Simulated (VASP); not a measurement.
Shape and ions are relaxed at each volume.

```cif
data_Te3
_chemical_formula_sum 'Te3'
_space_group_name_H-M_alt 'P3121'
_space_group_IT_number 152
_space_group_name_Hall 'P 31 2"'
_cell_length_a 4.31762
_cell_length_b 4.31762
_cell_length_c 5.97820
_cell_angle_alpha 90.000
_cell_angle_beta 90.000
_cell_angle_gamma 120.000
loop_
_atom_site_label
_atom_site_type_symbol
_atom_site_symmetry_multiplicity
_atom_site_Wyckoff_symbol
_atom_site_fract_x
_atom_site_fract_y
_atom_site_fract_z
_atom_site_occupancy
Te1 Te 3 a 0.71725 0.71725 0.00000 1
```

Method: PBE GGA with D3 dispersion (Becke-Johnson damping), VASP's PBE PAW potentials (set 64) (plane waves; VASP). Run with 520 eV cut-off, 6×6×4 Γ-centred mesh, Gaussian smearing of 0.050 eV, potentials Te.

Task: Give the energy at these volumes per atom, relative to the lowest: 30.34, 31.31, 32.28, 33.25, 34.22 Å³.

Result: 12.3, 2.4, 0.0, 3.2, 10.9 meV/atom. A third-order Birch-Murnaghan fit gives B0 = 32.2 GPa and B0′ = 7.7.

Measured: bulk modulus 19.0 GPa (computed value off by +69.6 %), as given by Seho Yi et al., Inorganic Chemistry (2018), arXiv:1712.00894. The calculation is for a static lattice, while the measured bulk modulus holds thermal and zero-point effects, which are part of the difference.

The compound is Te in the trig structure. It was relaxed first, which changed the volume by -6 %.
